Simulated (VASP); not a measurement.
# LiZn (Fd-3m) in VASP: notebook, part 2 of 2

VASP 6.6.1. Earlier steps stand in the parts before.

## (3) Single point, r2SCAN

This run uses another cell than the first one, of 14.72 Å³/atom.

POSCAR reads:

```
LiZn
1.0
    0.0000000000      3.0879852500      3.0879852500
    3.0879852500      0.0000000000      3.0879852500
    3.0879852500      3.0879852500      0.0000000000
Li Zn
2 2
Direct
    0.0000000000      0.0000000000      0.0000000000
    0.2500000000      0.2500000000      0.2500000000
    0.5000000000      0.5000000000      0.5000000000
    0.7500000000      0.7500000000      0.7500000000
```

INCAR.step1 reads:

```
SYSTEM = LiZn
  PREC = Accurate
  ENCUT = 520
  ISMEAR = -1
  SIGMA = 0.1
  LREAL = .False.
  LASPH = .True.
  NELM = 100
  NBANDS = 23
  GGA = PE
  ALGO = Normal
  EDIFF = 1E-4
  LWAVE = .True.
  LCHARG = .False.
```

INCAR.step2 reads:

```
SYSTEM = LiZn
  PREC = Accurate
  ENCUT = 520
  EDIFF = 1E-7
  ISMEAR = -1
  SIGMA = 0.1
  LREAL = .False.
  LASPH = .True.
  NELM = 100
  ALGO = Normal
  ISIF = 2
  LWAVE = .False.
  LCHARG = .False.
  METAGGA = R2SCAN
  LMIXTAU = .True.
  NBANDS = 23
  ISTART = 1
```

KPOINTS reads:

```
Automatic mesh
0
Gamma
  10 10 10
  0 0 0
```

Potentials or basis: VASP PAW PBE potentials, release 64 (Li_sv, Zn).

Launch:

```
cat potpaw_PBE.64/Li_sv/POTCAR potpaw_PBE.64/Zn/POTCAR > POTCAR
cp INCAR.step1 INCAR
mpirun -np 1 vasp_std > vasp.out
cp INCAR.step2 INCAR
mpirun -np 1 vasp_std > vasp.out
```

OUTCAR:

```text
SYSTEM = LiZn
   PREC = Accurate
   ENCUT = 520
   EDIFF = 1E-7
   ISMEAR = -1
   LREAL = .False.
   LASPH = .True.
   NELM = 100
   ISIF = 2
   METAGGA = R2SCAN
   ISTART = 1

 ion  position               nearest neighbor table
   1  0.000  0.000  0.000-   4 2.67   4 2.67   4 2.67   4 2.67
   2  0.250  0.250  0.250-   3 2.67   3 2.67   3 2.67   3 2.67
   3  0.500  0.500  0.500-   2 2.67   4 2.67   2 2.67   2 2.67   2 2.67   4 2.67   4 2.67   4 2.67

   4  0.750  0.750  0.750-   1 2.67   3 2.67   3 2.67   3 2.67   3 2.67   1 2.67   1 2.67   1 2.67

  LATTYP: Found a face centered cubic cell.
 ALAT       =     6.1759705000

  Lattice vectors:

 A1 = (   0.0000000000,   3.0879852500,   3.0879852500)
 A2 = (   3.0879852500,   0.0000000000,   3.0879852500)
 A3 = (   3.0879852500,   3.0879852500,   0.0000000000)

Analysis of symmetry for initial positions (statically):
=====================================================================
 Subroutine PRICEL returns:
 Original cell was already a primitive cell.

 Routine SETGRP: Setting up the symmetry group for a
[... 171 lines left out ...]
  energy without entropy =      -23.42571734  energy(sigma->0) =      -23.44556350

 E-fermi :   1.9255     XC(G=0): -10.6230

 val. band max:        1.8888379720   @ k =  -0.4000   0.3000   0.0000
 cond. band min:       2.0405915082   @ k =  -0.3000   0.3000   0.1000
 fundamental gap:      0.1517535362
 Fermi energy:         1.9254733661

 k-point     1 :       0.0000    0.0000    0.0000
  band No.  band energies     occupation
      1     -45.6210      2.00000
      2     -45.5694      2.00000
      3      -6.0711      2.00000
      4      -5.5594      2.00000
      5      -5.5594      2.00000
      6      -5.5594      2.00000
[... 613 lines left out ...]
     22      13.8237      0.00000
     23      13.8437      0.00000

 [... further k-points ...]

------------------------ aborting loop because EDIFF is reached ----------------------------------------

  FORCE on cell =-STRESS in cart. coord.  units (eV):
  Direction    XX          YY          ZZ          XY          YZ          ZX
  --------------------------------------------------------------------------------------
  -------------------------------------------------------------------------------------
  Total       -0.7163144     -0.7163144     -0.7163144      0.0000000     -0.0000000      0.0000000
  in kB      -19.4876114    -19.4876114    -19.4876114      0.0000000     -0.0000000      0.0000000
  external PRESSURE =     -19.4876114 kB  Pullay stress =       0.0000000 kB

 VOLUME and BASIS-vectors are now :
 -----------------------------------------------------------------------------
  energy-cutoff  :      520.00
  volume of cell :       58.89
      direct lattice vectors                 reciprocal lattice vectors
     0.000000000  3.087985250  3.087985250    -0.161917872  0.161917872  0.161917872
     3.087985250  0.000000000  3.087985250     0.161917872 -0.161917872  0.161917872
     3.087985250  3.087985250  0.000000000     0.161917872  0.161917872 -0.161917872

 POSITION                                       TOTAL-FORCE (eV/Angst)
 -----------------------------------------------------------------------------------
      0.00000      0.00000      0.00000        -0.000000      0.000000      0.000000
      1.54399      1.54399      1.54399        -0.000000     -0.000000      0.000000
      3.08799      3.08799      3.08799        -0.000000     -0.000000     -0.000000
      4.63198      4.63198      4.63198         0.000000      0.000000      0.000000
 -----------------------------------------------------------------------------------
    total drift:                                0.000000     -0.000000      0.000000

  FREE ENERGIE OF THE ION-ELECTRON SYSTEM (eV)
  ---------------------------------------------------
  free  energy   TOTEN  =       -23.4654096609 eV

  energy  without entropy=      -23.4257173423  energy(sigma->0) =      -23.44556350
```

OUTCAR.step1:

```text
SYSTEM = LiZn
   PREC = Accurate
   ENCUT = 520
   ISMEAR = -1
   LREAL = .False.
   LASPH = .True.
   NELM = 100
[... 853 lines left out ...]
      1.54399      1.54399      1.54399         0.000000     -0.000000     -0.000000
      3.08799      3.08799      3.08799        -0.000000     -0.000000     -0.000000
      4.63198      4.63198      4.63198         0.000000      0.000000      0.000000
 -----------------------------------------------------------------------------------
    total drift:                                0.000000     -0.000000      0.000000

  FREE ENERGIE OF THE ION-ELECTRON SYSTEM (eV)
  ---------------------------------------------------
  free  energy   TOTEN  =        -6.9330882452 eV

  energy  without entropy=       -6.8913295649  energy(sigma->0) =       -6.91220891
```

Wall time 2.7 min (1 thread of Intel Xeon Platinum 8124M at 3.00GHz (Skylake/Cascade Lake), shared host); peak memory 0.22 GiB.

Results:

```yaml
Free_energy: -23.4654 eV
Band_gap_on_the_k_mesh: zero (bands 15 and 16 overlap by 5.15 eV)
```

Caveat: the cutoff is under 1.25 times the usual one of these potentials, so pressure, stress and relaxed cells hold a basis-set (Pulay) error; the PAW data sets were made with another functional, which shifts forces and pressure a little.

## (4) Single point, r2SCAN

This run uses another cell than the first one, of 15.01 Å³/atom.

POSCAR reads:

```
LiZn
1.0
    0.0000000000      3.1076544700      3.1076544700
    3.1076544700      0.0000000000      3.1076544700
    3.1076544700      3.1076544700      0.0000000000
Li Zn
2 2
Direct
    0.0000000000      0.0000000000      0.0000000000
    0.2500000000      0.2500000000      0.2500000000
    0.5000000000      0.5000000000      0.5000000000
    0.7500000000      0.7500000000      0.7500000000
```

INCAR.step1 reads:

```
SYSTEM = LiZn
PREC = Accurate ; ENCUT = 520
ISMEAR = -1 ; SIGMA = 0.1
LREAL = .FALSE. ; LASPH = .TRUE.
NELM = 60 ; NBANDS = 23
GGA = PE ; ALGO = Normal
EDIFF = 1E-4 ; LWAVE = .TRUE.
LCHARG = .FALSE.
```

INCAR.step2 reads:

```
SYSTEM = LiZn
PREC = Accurate ; ENCUT = 520
EDIFF = 1E-7 ; ISMEAR = -1
SIGMA = 0.1 ; LREAL = .FALSE.
LASPH = .TRUE. ; NELM = 60
ALGO = Normal ; ISIF = 2
LWAVE = .FALSE. ; LCHARG = .FALSE.
METAGGA = R2SCAN ; LMIXTAU = .TRUE.
NBANDS = 23 ; ISTART = 1
```

KPOINTS reads:

```
regular mesh
0
G
  10 10 10
  0 0 0
```

Launch:

```
cat potpaw_PBE.64/Li_sv/POTCAR potpaw_PBE.64/Zn/POTCAR > POTCAR
cp INCAR.step1 INCAR
mpirun -np 1 vasp_std > vasp.out
cp INCAR.step2 INCAR
mpirun -np 1 vasp_std > vasp.out
```

Wall time 5.7 min (1 thread of Intel Xeon Platinum 8124M at 3.00GHz (Skylake/Cascade Lake), shared host); peak memory 0.25 GiB.

The run converged. Its results:

- Free energy: -23.4488 eV
- Band gap on the k mesh: zero (bands 15 and 16 overlap by 5.07 eV)

Levels at points of the mesh, in eV from the Fermi level:
```csv
k point,band 11,band 12,band 13,band 14,band 15,band 16,band 17,band 18,band 19,band 20
"(0.00, 0.00, 0.00)",-7.06,-6.87,-6.87,3.62,3.62,3.62,3.79,3.79,3.79,5.50
"(0.50, 0.00, 0.00)",-6.89,-6.89,-5.60,-3.84,1.85,1.85,3.43,3.43,3.87,7.73
"(0.50, 0.50, 0.00)",-6.86,-6.86,-4.20,-4.20,-0.93,-0.93,2.96,2.96,10.98,10.98
```

Caveat: the cutoff is under 1.25 times the usual one of these potentials, so pressure, stress and relaxed cells hold a basis-set (Pulay) error; the PAW data sets were made with another functional, which shifts forces and pressure a little.

## (5) Relaxation of cell and atoms, r2SCAN

This run uses another cell than the first one, of 15.14 Å³/atom.

POSCAR reads:

```
LiZn
1.0
    0.0000000000      3.1170000000      3.1170000000
    3.1170000000      0.0000000000      3.1170000000
    3.1170000000      3.1170000000      0.0000000000
Li Zn
2 2
Direct
    0.0000000000      0.0000000000      0.0000000000
    0.2500000000      0.2500000000      0.2500000000
    0.5000000000      0.5000000000      0.5000000000
    0.7500000000      0.7500000000      0.7500000000
```

INCAR.step1 reads:

```
SYSTEM = LiZn
PREC = Accurate
ENCUT = 600
ISMEAR = -1
SIGMA = 0.1
LREAL = .False.
LASPH = .True.
NELM = 60
GGA = PE
ALGO = Normal
EDIFF = 1E-4
LWAVE = .True.
LCHARG = .False.
```

INCAR.step2 reads:

```
SYSTEM = LiZn
PREC = Accurate
ENCUT = 600
EDIFF = 1E-6
ISMEAR = -1
SIGMA = 0.1
LREAL = .False.
LASPH = .True.
NELM = 60
ALGO = Normal
ISIF = 3
LWAVE = .False.
LCHARG = .False.
METAGGA = R2SCAN
LMIXTAU = .True.
IBRION = 2
NSW = 80
EDIFFG = -0.01
ISTART = 1
```

KPOINTS reads:

```
Automatic mesh
0
Gamma
  9 9 9
  0 0 0
```

Potentials or basis: VASP PAW PBE potentials, release 64 (Li_sv, Zn).

Launch:

```
cat potpaw_PBE.64/Li_sv/POTCAR potpaw_PBE.64/Zn/POTCAR > POTCAR
cp INCAR.step1 INCAR
mpirun -np 1 vasp_std > vasp.out
cp INCAR.step2 INCAR
mpirun -np 1 vasp_std > vasp.out
```

OUTCAR:

```text
SYSTEM = LiZn
   PREC = Accurate
   ENCUT = 600
   EDIFF = 1E-6
   ISMEAR = -1
   LREAL = .False.
   LASPH = .True.
   NELM = 60
   ISIF = 3
   METAGGA = R2SCAN
   IBRION = 2
   NSW = 80
   EDIFFG = -0.01
   ISTART = 1

 ion  position               nearest neighbor table
   1  0.000  0.000  0.000-   4 2.70   4 2.70   4 2.70   4 2.70
   2  0.250  0.250  0.250-   3 2.70   3 2.70   3 2.70   3 2.70
   3  0.500  0.500  0.500-   2 2.70   2 2.70   2 2.70   4 2.70   4 2.70   4 2.70   4 2.70   2 2.70

   4  0.750  0.750  0.750-   3 2.70   3 2.70   3 2.70   1 2.70   1 2.70   1 2.70   3 2.70   1 2.70

  LATTYP: Found a face centered cubic cell.
 ALAT       =     6.2340000000

  Lattice vectors:

 A1 = (   0.0000000000,   3.1170000000,   3.1170000000)
 A2 = (   3.1170000000,   0.0000000000,   3.1170000000)
 A3 = (   3.1170000000,   3.1170000000,   0.0000000000)

Analysis of symmetry for initial positions (statically):
=====================================================================
 Subroutine PRICEL returns:
 Original cell was already a primitive cell.
[... 181 lines left out ...]
  Direction    XX          YY          ZZ          XY          YZ          ZX
  --------------------------------------------------------------------------------------
  -------------------------------------------------------------------------------------
  Total       -1.0992614     -1.0992614     -1.0992614      0.0000000      0.0000000      0.0000000
  in kB      -29.0784436    -29.0784436    -29.0784436      0.0000000      0.0000000      0.0000000
  external PRESSURE =     -29.0784436 kB  Pullay stress =       0.0000000 kB
[... 139 lines left out ...]
--------------------------------------- Ionic step        5  -------------------------------------------

 number of electron      29.9999987 magnetization

 Free energy of the ion-electron system (eV)
  ---------------------------------------------------
  ext. energy  EPLUGINS =         0.00000000
  ---------------------------------------------------
  free energy    TOTEN  =       -23.49488127 eV

  energy without entropy =      -23.46281925  energy(sigma->0) =      -23.47885026

 E-fermi :   2.2094     XC(G=0): -10.8531

 val. band max:        2.1761097690   @ k =   0.3333   0.2222   0.1111
 cond. band min:       2.2126389638   @ k =   0.4444   0.2222   0.0000
 fundamental gap:      0.0365291948
 Fermi energy:         2.2093563259

 k-point     1 :       0.0000    0.0000    0.0000
  band No.  band energies     occupation
      1     -45.3069      2.00000
      2     -45.2453      2.00000
      3      -6.0488      2.00000
      4      -5.4140      2.00000
      5      -5.4139      2.00000
      6      -5.4139      2.00000
[... 505 lines left out ...]
      6      -5.4062      2.00000
[... 11 lines left out ...]
     18       5.4356      0.00000
     19      12.8115      0.00000

 [... further k-points ...]

------------------------ aborting loop because EDIFF is reached ----------------------------------------

  FORCE on cell =-STRESS in cart. coord.  units (eV):
  Direction    XX          YY          ZZ          XY          YZ          ZX
  --------------------------------------------------------------------------------------
  -------------------------------------------------------------------------------------
  Total       -0.0017578     -0.0017578     -0.0017578      0.0000000      0.0000000      0.0000000
  in kB       -0.0502373     -0.0502373     -0.0502373      0.0000000      0.0000000      0.0000000
  external PRESSURE =      -0.0502373 kB  Pullay stress =       0.0000000 kB
[... 19 lines left out ...]
  FREE ENERGIE OF THE ION-ELECTRON SYSTEM (eV)
  ---------------------------------------------------
  free  energy   TOTEN  =       -23.4948812677 eV

  energy  without entropy=      -23.4628192523  energy(sigma->0) =      -23.47885026

 reached required accuracy - stopping structural energy minimisation
```

OUTCAR.step1:

```text
SYSTEM = LiZn
   PREC = Accurate
   ENCUT = 600
   ISMEAR = -1
   LREAL = .False.
   LASPH = .True.
   NELM = 60
[... 757 lines left out ...]
      1.55850      1.55850      1.55850        -0.000000     -0.000000     -0.000000
      3.11700      3.11700      3.11700        -0.000000      0.000000      0.000000
      4.67550      4.67550      4.67550         0.000000      0.000000     -0.000000
 -----------------------------------------------------------------------------------
    total drift:                                0.000000      0.000000      0.000000

  FREE ENERGIE OF THE ION-ELECTRON SYSTEM (eV)
  ---------------------------------------------------
  free  energy   TOTEN  =        -6.9313644007 eV

  energy  without entropy=       -6.8949093515  energy(sigma->0) =       -6.91313688
```

OSZICAR.step1:

```text
N       E                     dE             d eps       ncg     rms          rms(c)
DAV:   1     0.151437059155E+03    0.15144E+03   -0.15584E+04  1330   0.225E+03
DAV:   2     0.303308898673E+01   -0.14840E+03   -0.14524E+03  1333   0.379E+02
DAV:   3    -0.684736835810E+01   -0.98805E+01   -0.97944E+01  2146   0.882E+01
DAV:   4    -0.748852783494E+01   -0.64116E+00   -0.62993E+00  1795   0.155E+01
DAV:   5    -0.749838391921E+01   -0.98561E-02   -0.98550E-02  1804   0.245E+00    0.382E+00
DAV:   6    -0.697996382129E+01    0.51842E+00   -0.32754E+00  1492   0.327E+01    0.266E+00
DAV:   7    -0.694398744902E+01    0.35976E-01   -0.26029E-01  1530   0.769E+00    0.994E-01
DAV:   8    -0.693195735047E+01    0.12030E-01   -0.18826E-02  1524   0.129E+00    0.182E-01
DAV:   9    -0.693144183277E+01    0.51552E-03   -0.29570E-03  1924   0.665E-01    0.605E-02
DAV:  10    -0.693136440066E+01    0.77432E-04   -0.35636E-04  1383   0.160E-01
   1 F= -.69313644E+01 E0= -.69131369E+01  d E =-.364550E-01
```

Run time: 11 min. Hardware: 1 thread of Intel Xeon Platinum 8124M at 3.00GHz (Skylake/Cascade Lake), shared host; peak memory 0.26 GiB.

Results:

```yaml
Free_energy: -23.4949 eV
Relaxed_volume: 14.01 Å³/atom
Relaxed_cell: a = 4.296 Å, b = 4.296 Å, c = 4.296 Å, α = 60.00°, β = 60.00°, γ = 60.00°
Space_group_after_relaxing_to_0.1_Å: Fd-3m (No. 227)
Energy_gained_by_relaxing: 11.1 meV/atom
Ionic_steps: 5
Pressure_after_relaxing: 0.0 GPa
Band_gap_on_the_k_mesh: zero (bands 15 and 16 overlap by 4.96 eV)
```

Step by step:
```
step  energy change (eV)  largest force (eV/Å)  pressure (GPa)  volume (Å³)
   1              0.0000                0.0000           -2.91        60.57
   2             -0.0329                0.0000           -1.74        58.19
   3             -0.0409                0.0000            1.05        55.07
   4             -0.0444                0.0000           -0.13        56.19
   5             -0.0444                0.0000           -0.01        56.06
```

Final structure:
```xyz
4
Lattice="0.0000 3.0377 3.0377 3.0377 0.0000 3.0377 3.0377 3.0377 0.0000" Properties=species:S:1:pos:R:3 pbc="T T T"
Li    0.0000    0.0000    0.0000
Li    1.5188    1.5188    1.5188
Zn    3.0377    3.0377    3.0377
Zn    4.5565    4.5565    4.5565
```

Caveat: the cutoff is under 1.25 times the usual one of these potentials, so pressure, stress and relaxed cells hold a basis-set (Pulay) error; the PAW data sets were made with another functional, which shifts forces and pressure a little.

## (6) The runs side by side

```tsv
task	cell	k mesh	cutoff (eV)	gap on the mesh (eV)
single point	a = 4.339 Å, angles 60.0°, 4 atoms	10 × 10 × 10	520	none
single point	a = 4.367 Å, angles 60.0°, 4 atoms	10 × 10 × 10	520	none
single point	a = 4.395 Å, angles 60.0°, 4 atoms	10 × 10 × 10	520	none
relaxation of cell and atoms	relaxed from a = 4.408 Å, angles 60.0°, 4 atoms	9 × 9 × 9	600	none
```

Alike in all rows: level r2SCAN; potentials or basis VASP PAW PBE potentials, release 64 (Li_sv, Zn); no spin polarisation; smearing fermi-dirac 0.1 eV.

Caveats: the cutoff is under 1.25 times the usual one of these potentials, so pressure, stress and relaxed cells hold a basis-set (Pulay) error; the PAW data sets were made with another functional, which shifts forces and pressure a little.

Total energies depend on the potentials used, so only differences within one code and one set of settings carry meaning.
